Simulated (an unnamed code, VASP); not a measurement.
# SnO2 in two plane-wave programs

One calculation is typed for both programs; each brings its own data sets. How far apart do they land? The cell is taken from a series of runs on this material, whose earlier steps may have relaxed, scaled, displaced or heated it; both programs get it as it stands.

Method: plane waves, with VASP 6.6.1 beside it; PBEsol, in the unnamed code.

## 1. Starting point

Symmetry: Pbcn, No. 60, orthorhombic system. The conventional cell has a = 4.742 Å, b = 5.750 Å, c = 5.248 Å, α = 90.00°, β = 90.00°, γ = 90.00°. Nearest to Sn lie 6 O at 2.04 to 2.11 Å. Nearest to O lie 3 Sn at 2.04 to 2.11 Å. Farther neighbours and most contacts between anions are not listed.

## 2. The unnamed code: relaxation of cell and atoms, PBEsol

The unnamed code runs on its PAW soft_1 files.

The relaxed volume is the usual yardstick between codes: in a stiff, nearly cubic crystal its relative difference is about their pressure difference at one cell divided by the bulk modulus.

Input file input.yaml:

```yaml
crystal:
  lattice:
    - [4.7421412678, 0.0, 0.0]
    - [0.0, 5.7499845639, 0.0]
    - [0.0, 0.0, 5.2479602577]
  atoms:
    - { symbol: Sn, position: [0.5, 0.6663708852, 0.75] }
    - { symbol: Sn, position: [0.0, 0.8336291148, 0.25] }
    - { symbol: Sn, position: [0.5, 0.3336291148, 0.25] }
    - { symbol: Sn, position: [0.0, 0.1663708852, 0.75] }
    - { symbol: O, position: [0.7308760795, 0.6055669074, 0.0777490402] }
    - { symbol: O, position: [0.2308760795, 0.8944330926, 0.9222509598] }
    - { symbol: O, position: [0.7691239205, 0.8944330926, 0.5777490402] }
    - { symbol: O, position: [0.2691239205, 0.6055669074, 0.4222509598] }
    - { symbol: O, position: [0.7308760795, 0.3944330926, 0.5777490402] }
    - { symbol: O, position: [0.2308760795, 0.1055669074, 0.4222509598] }
    - { symbol: O, position: [0.7691239205, 0.1055669074, 0.0777490402] }
    - { symbol: O, position: [0.2691239205, 0.3944330926, 0.9222509598] }
kpoints:
  mp_grid: { grid: [6, 4, 4] }
hamiltonian:
  xc: pbesol
  pseudopotentials: { kind: paw, paw: { folder: soft_1 }, xc_functional: pbe }
scf:
  occupations: { method: fixed }
output:
  forces: true
  stress: true
  eigenvalues: true
basis:
  ecutwfc: 600.0
relax:
  adjacent_minimum: "off"
  f_tol: 0.001
  max_steps: 60
  cell: { stress_tol: 0.01 }
```

Run with:

```sh
dft run input.yaml --threads 4 --pin off --max-ram 16384MiB --backend cpu --events-out ev --progress --plain --runs-dir out
```

Numbers of over 12 decimals in the logs are rounded to 6 here.

Log:

```text
Engine: dft, aarch64-unknown-linux-gnu
Pseudopotentials: kind: paw
Pseudopotential: Sn, paw, valence charge 14, recommended cutoff 420 eV (normal), soft_1/Sn.paw
Pseudopotential: O, paw, valence charge 6, recommended cutoff 420 eV (normal), soft_1/O.paw
Functional definition: PBEsol
  exchange = pbesol_x
  correlation = pbesol_c
Crystal: 12 atoms, lattice volume = 143.097 Å³
Basis set: ecut = 600 eV, 4817 PW (Γ), exchange–correlation on 80×96×90 points (8 copies of the dense FFT grid, shifted against one another)
Bands: 64, of which v1, the nominal top of the filled ones, is band 52 counted from 1 (51 counted from 0)
Symmetry: 8 space group operations
Space group: Pbcn (ITA 60), of the structure as read, at distance tolerance 5.2e-5 Å
k-points: 36 of 96
Non-local potential: Sn, projectors of the file, l = 0: 2, l = 1: 2, l = 2: 2, l = 3: 1
Non-local potential: O, projectors of the file, l = 0: 2, l = 1: 2, l = 2: 1
PAW form: soft (Blöchl's): semilocal exchange-correlation on the pseudo side does not see the compensation charge
PAW frozen core: Sn, regenerated for the run's functional, and the local potential with it (the file was generated under x = pbe(κ = 0.804, μ = 0.219515), c = pbe(β = 0.066725))
PAW frozen core: O, regenerated for the run's functional, and the local potential with it (the file was generated under x = pbe(κ = 0.804, μ = 0.219515), c = pbe(β = 0.066725))
PAW one-centre angular grid: Sn, 590 points (default); XC on 64 Gauss nodes
PAW one-centre angular grid: O, 110 points (default); XC on 64 Gauss nodes
Initial density: superposition of atomic densities (chi_scale 0.1, normalization cell, long waves kept (reshape's long-wave potential 0.00 eV rms))
Initial wavefunctions: pseudopotential atomic-orbital guess
Functional: x = pbesol(κ = 0.804, μ = 0.123457), c = pbesol(β = 0.046)
SCF iter   1: F=—  HF=-28287.431450 eV  |F-HF|=—  |Δ(HF+E_count)|=         —  Δρ=6.94e-2  dr2=5.01e0  ethr=3.10e-3  ⟨swp⟩=4.0  Hψ=8565  notcnv=0  defer=342
preconditioner: auto → Resta (q_TF=auto, 2.587 Å⁻¹)  ε∞=3.5  [insulator: Δε(μ)=1.616 eV  Ē_g=19.836 eV  n_scr=38 (ndim 8)  ℏωp=31.7 eV  f_vac=0.000  ε∞_Penn≈3.5]
SCF iter   2: F=—  HF=-28286.460817 eV  |F-HF|=—  |Δ(HF+E_count)|=   9.71e-1  Δρ=3.51e-2  dr2=9.07e-1  ethr=3.10e-3  ⟨swp⟩=3.0  Hψ=4666  notcnv=0  defer=309
SCF iter   3: F=—  HF=-28286.340788 eV  |F-HF|=—  |Δ(HF+E_count)|=   1.20e-1  Δρ=1.01e-2  dr2=1.34e-1  ethr=8.72e-4  ⟨swp⟩=3.0  Hψ=3260  notcnv=0  defer=351
SCF iter   4: F=—  HF=-28286.329119 eV  |F-HF|=—  |Δ(HF+E_count)|=   1.17e-2  Δρ=1.94e-3  dr2=4.04e-3  ethr=1.29e-4  ⟨swp⟩=2.0  Hψ=2870  notcnv=0  defer=352
SCF iter   5: F=—  HF=-28286.332424 eV  |F-HF|=—  |Δ(HF+E_count)|=   3.30e-3  Δρ=6.64e-4  dr2=4.84e-4  ethr=3.88e-6  ⟨swp⟩=2.1  Hψ=3021  notcnv=0  defer=352
SCF iter   6: F=—  HF=-28286.332956 eV  |F-HF|=—  |Δ(HF+E_count)|=   5.33e-4  Δρ=9.36e-5  dr2=1.21e-5  ethr=4.65e-7  ⟨swp⟩=2.0  Hψ=3065  notcnv=0  defer=327
SCF iter   7: F=—  HF=-28286.332960 eV  |F-HF|=—  |Δ(HF+E_count)|=   3.51e-6  Δρ=1.93e-5  dr2=6.26e-7  ethr=1.16e-8  ⟨swp⟩=2.1  Hψ=3495  notcnv=0  defer=280
SCF iter   8: F=-28286.332961 eV  HF=-28286.332961 eV  |F-HF|=1.17e-8  |Δ(HF+E_count)|=   8.34e-7  Δρ=3.94e-6  dr2=1.71e-8  ethr=9.62e-11  ⟨swp⟩=14.1  Hψ=13464  notcnv=0
SCF 1 converged in 8 iterations: F = -28286.332961 eV  dr2 = 1.71e-8
  greatest PAW one-centre occupation: 0.996 electrons in one spin orbital (limit 2), on the Sn atom at site 3 (counted from 0), in its partial waves of l = 2
relax step   1: F+E_penalty+E_count = -28286.33296077 eV  Δ(F+E_penalty+E_count) = +0.000e0 eV  max|allowed force component| = 2.537e-3 eV/Å  Δτ_max = 0.0000 Å  P = -0.005 GPa  Ω = 143.097 Å³  (8 SCF iters, dr2 threshold 1.00e-7 eV, accepted)
[...]
relax step   3: F+E_penalty+E_count = -28286.33296415 eV  Δ(F+E_penalty+E_count) = -1.067e-6 eV  max|allowed force component| = 5.026e-4 eV/Å  Δτ_max = 0.0002 Å  P = -0.003 GPa  Ω = 143.096 Å³  energy of the carried Pulay correction = +1.679e-7 eV  (5 SCF iters, dr2 threshold 2.11e-10 eV, accepted)
[...]
relax step   4: F+E_penalty+E_count = -28286.33296407 eV  Δ(F+E_penalty+E_count) = +7.705e-8 eV  max|allowed force component| = 5.050e-4 eV/Å  Δτ_max = 0.0000 Å  P = -0.003 GPa  Ω = 143.096 Å³  stress off target by 4.17e-3 GPa  SCF on the basis re-selected at this cell (its energy is not comparable with the rows above)  (5 SCF iters)
basis re-selected at this cell: Δ(F+E_penalty+E_count) = +7.705e-8 eV, ΔP = -0.000 GPa vs the last step (what re-selecting the basis moved, of the pressure what is left beyond the Pulay correction that the steps carried, after the strain that the cell walked since its last selection, with what the two solves' SCF thresholds leave and, on support functions, any second-order correction that the steps lacked; it is no m [...]
SCF converged after 5 iterations
Free energy (F): -28286.332964 eV
Harris-Foulkes:  -28286.332964 eV  (|F-HF|=3.64e-12)
Internal energy: -28286.332964 eV  (E = F + TS)
E sigma→0 (E₀):  -28286.332964 eV
Fermi energy:    9.116999 eV
--- Per-component energies (eV) ---
  E_band       = -231.771995
  E_kinetic    = 2029.664739
  E_local      = -6192.660610  (includes V_loc(G=0)·N_el)
  E_nonlocal   = 1012.419829
  E_hartree    = 2814.304324
  E_xc         = -1060.364049
  E_vxc        = -1043.906949  (∫ρ·V_xc dr)
  E_paw        = -18458.523105  (= ΣΔE_a)
  E_vpaw       = -1665.899428  (= ΣTr[D̂ρ^β])
  E_aug_tail   = 0.001705  (compensation charges beyond the density's cutoff)
  E_ewald      = -8432.597458
  E_core_change = 1.421661  (= ΣΔE_core)
  E_smearing   = -0.000000  (= −TS)
  E_closure    = 0.000000  (closes the sum)
  Σ components = -28286.332964   (vs F -28286.332964, Δ=0.00e0)
--- Forces (eV/Å), atoms counted from 1 ---
  atom   1  Sn     0.00000000    -0.00050502     0.00000000
  atom   2  Sn     0.00000000     0.00050502     0.00000000
  atom   3  Sn    -0.00000000     0.00050502     0.00000000
  atom   4  Sn     0.00000000    -0.00050502    -0.00000000
  atom   5  O     -0.00044968    -0.00033721     0.00006553
  atom   6  O     -0.00044968     0.00033721    -0.00006553
  atom   7  O      0.00044968     0.00033721     0.00006553
  atom   8  O      0.00044968    -0.00033721    -0.00006553
  atom   9  O     -0.00044968     0.00033721     0.00006553
  atom  10  O     -0.00044968    -0.00033721    -0.00006553
  atom  11  O      0.00044968    -0.00033721     0.00006553
  atom  12  O      0.00044968     0.00033721    -0.00006553
  max |Σ_I F_I| component: 2.60e-18 eV/Å
--- Stress (GPa, compression-positive) ---
       -0.002642      -0.000000       0.000000
       -0.000000      -0.004169       0.000000
        0.000000       0.000000      -0.002878
  P = ⅓ Tr σ = -0.0032 GPa (-0.032 kbar)
--- Band table (eV; the first three rows and the last of 36) ---
  k-point 0: bands = [... 48 lower, 8.5420, 8.9601, 9.0082, 9.1170, 10.3810, 15.1922, 15.2551, 15.7888, ... 8 higher]
  k-point 1: bands = [... 48 lower, 8.5529, 8.9557, 8.9866, 9.0110, 11.6481, 14.8171, 15.1713, 15.6445, ... 8 higher]
  k-point 2: bands = [... 48 lower, 8.8873, 8.8873, 8.9520, 8.9520, 13.4684, 13.4684, 15.2004, 15.2004, ... 8 higher]
  k-point 35: bands = [... 48 lower, 8.7633, 8.7633, 8.7633, 8.7633, 14.4468, 14.4468, 14.4468, 14.4468, ... 8 higher]
--- Relaxed structure (3 steps of the walk, 3 accepted, 1 SCFs on fresh bases) ---
  F+E_penalty+E_count = -28286.33296407 eV   max|allowed force component| = 5.050e-4 eV/Å   (the final SCF, on the basis selected at the relaxed cell)
  cell:  # Å, volume = 143.0959 Å³
    - [4.742531, 0, 0]
    - [0, 5.750014, 0]
    - [0, 0, 5.247448]
  atoms:
    - { symbol: Sn, position: [0.5, 0.666428, 0.75] }
    - { symbol: Sn, position: [0, 0.833572, 0.25] }
    - { symbol: Sn, position: [0.5, 0.333572, 0.25] }
    - { symbol: Sn, position: [0, 0.166428, 0.75] }
    - { symbol: O, position: [0.730864, 0.605568, 0.077719] }
    - { symbol: O, position: [0.230864, 0.894432, 0.922281] }
    - { symbol: O, position: [0.769136, 0.894432, 0.577719] }
    - { symbol: O, position: [0.269136, 0.605568, 0.422281] }
    - { symbol: O, position: [0.730864, 0.394432, 0.577719] }
    - { symbol: O, position: [0.230864, 0.105568, 0.422281] }
    - { symbol: O, position: [0.769136, 0.105568, 0.077719] }
    - { symbol: O, position: [0.269136, 0.394432, 0.922281] }
```

Elapsed: 36 s, on 4 threads of Arm Neoverse V1, shared host; peak memory 1 GiB.

The column dr2 measures how far the density is from self-consistency, as an energy; F and HF (Harris–Foulkes) agree once it is small.

[end of part 1 of 2]

[Lines on the potential files, build, host, timing and source positions are cut from VASP's logs without a mark.]

[Logs are printed without paths, hosts, clocks, repeated set-up lines and the standing remarks that a program may print on its own settings, such as how far it seeks lower states.]

[Hosts, paths, dates, database ids (printed as entryN), source tags and the programs' standing remarks are cut or masked in the printed files.]

[VASP runs that did not converge can be left out without a line of their own.]
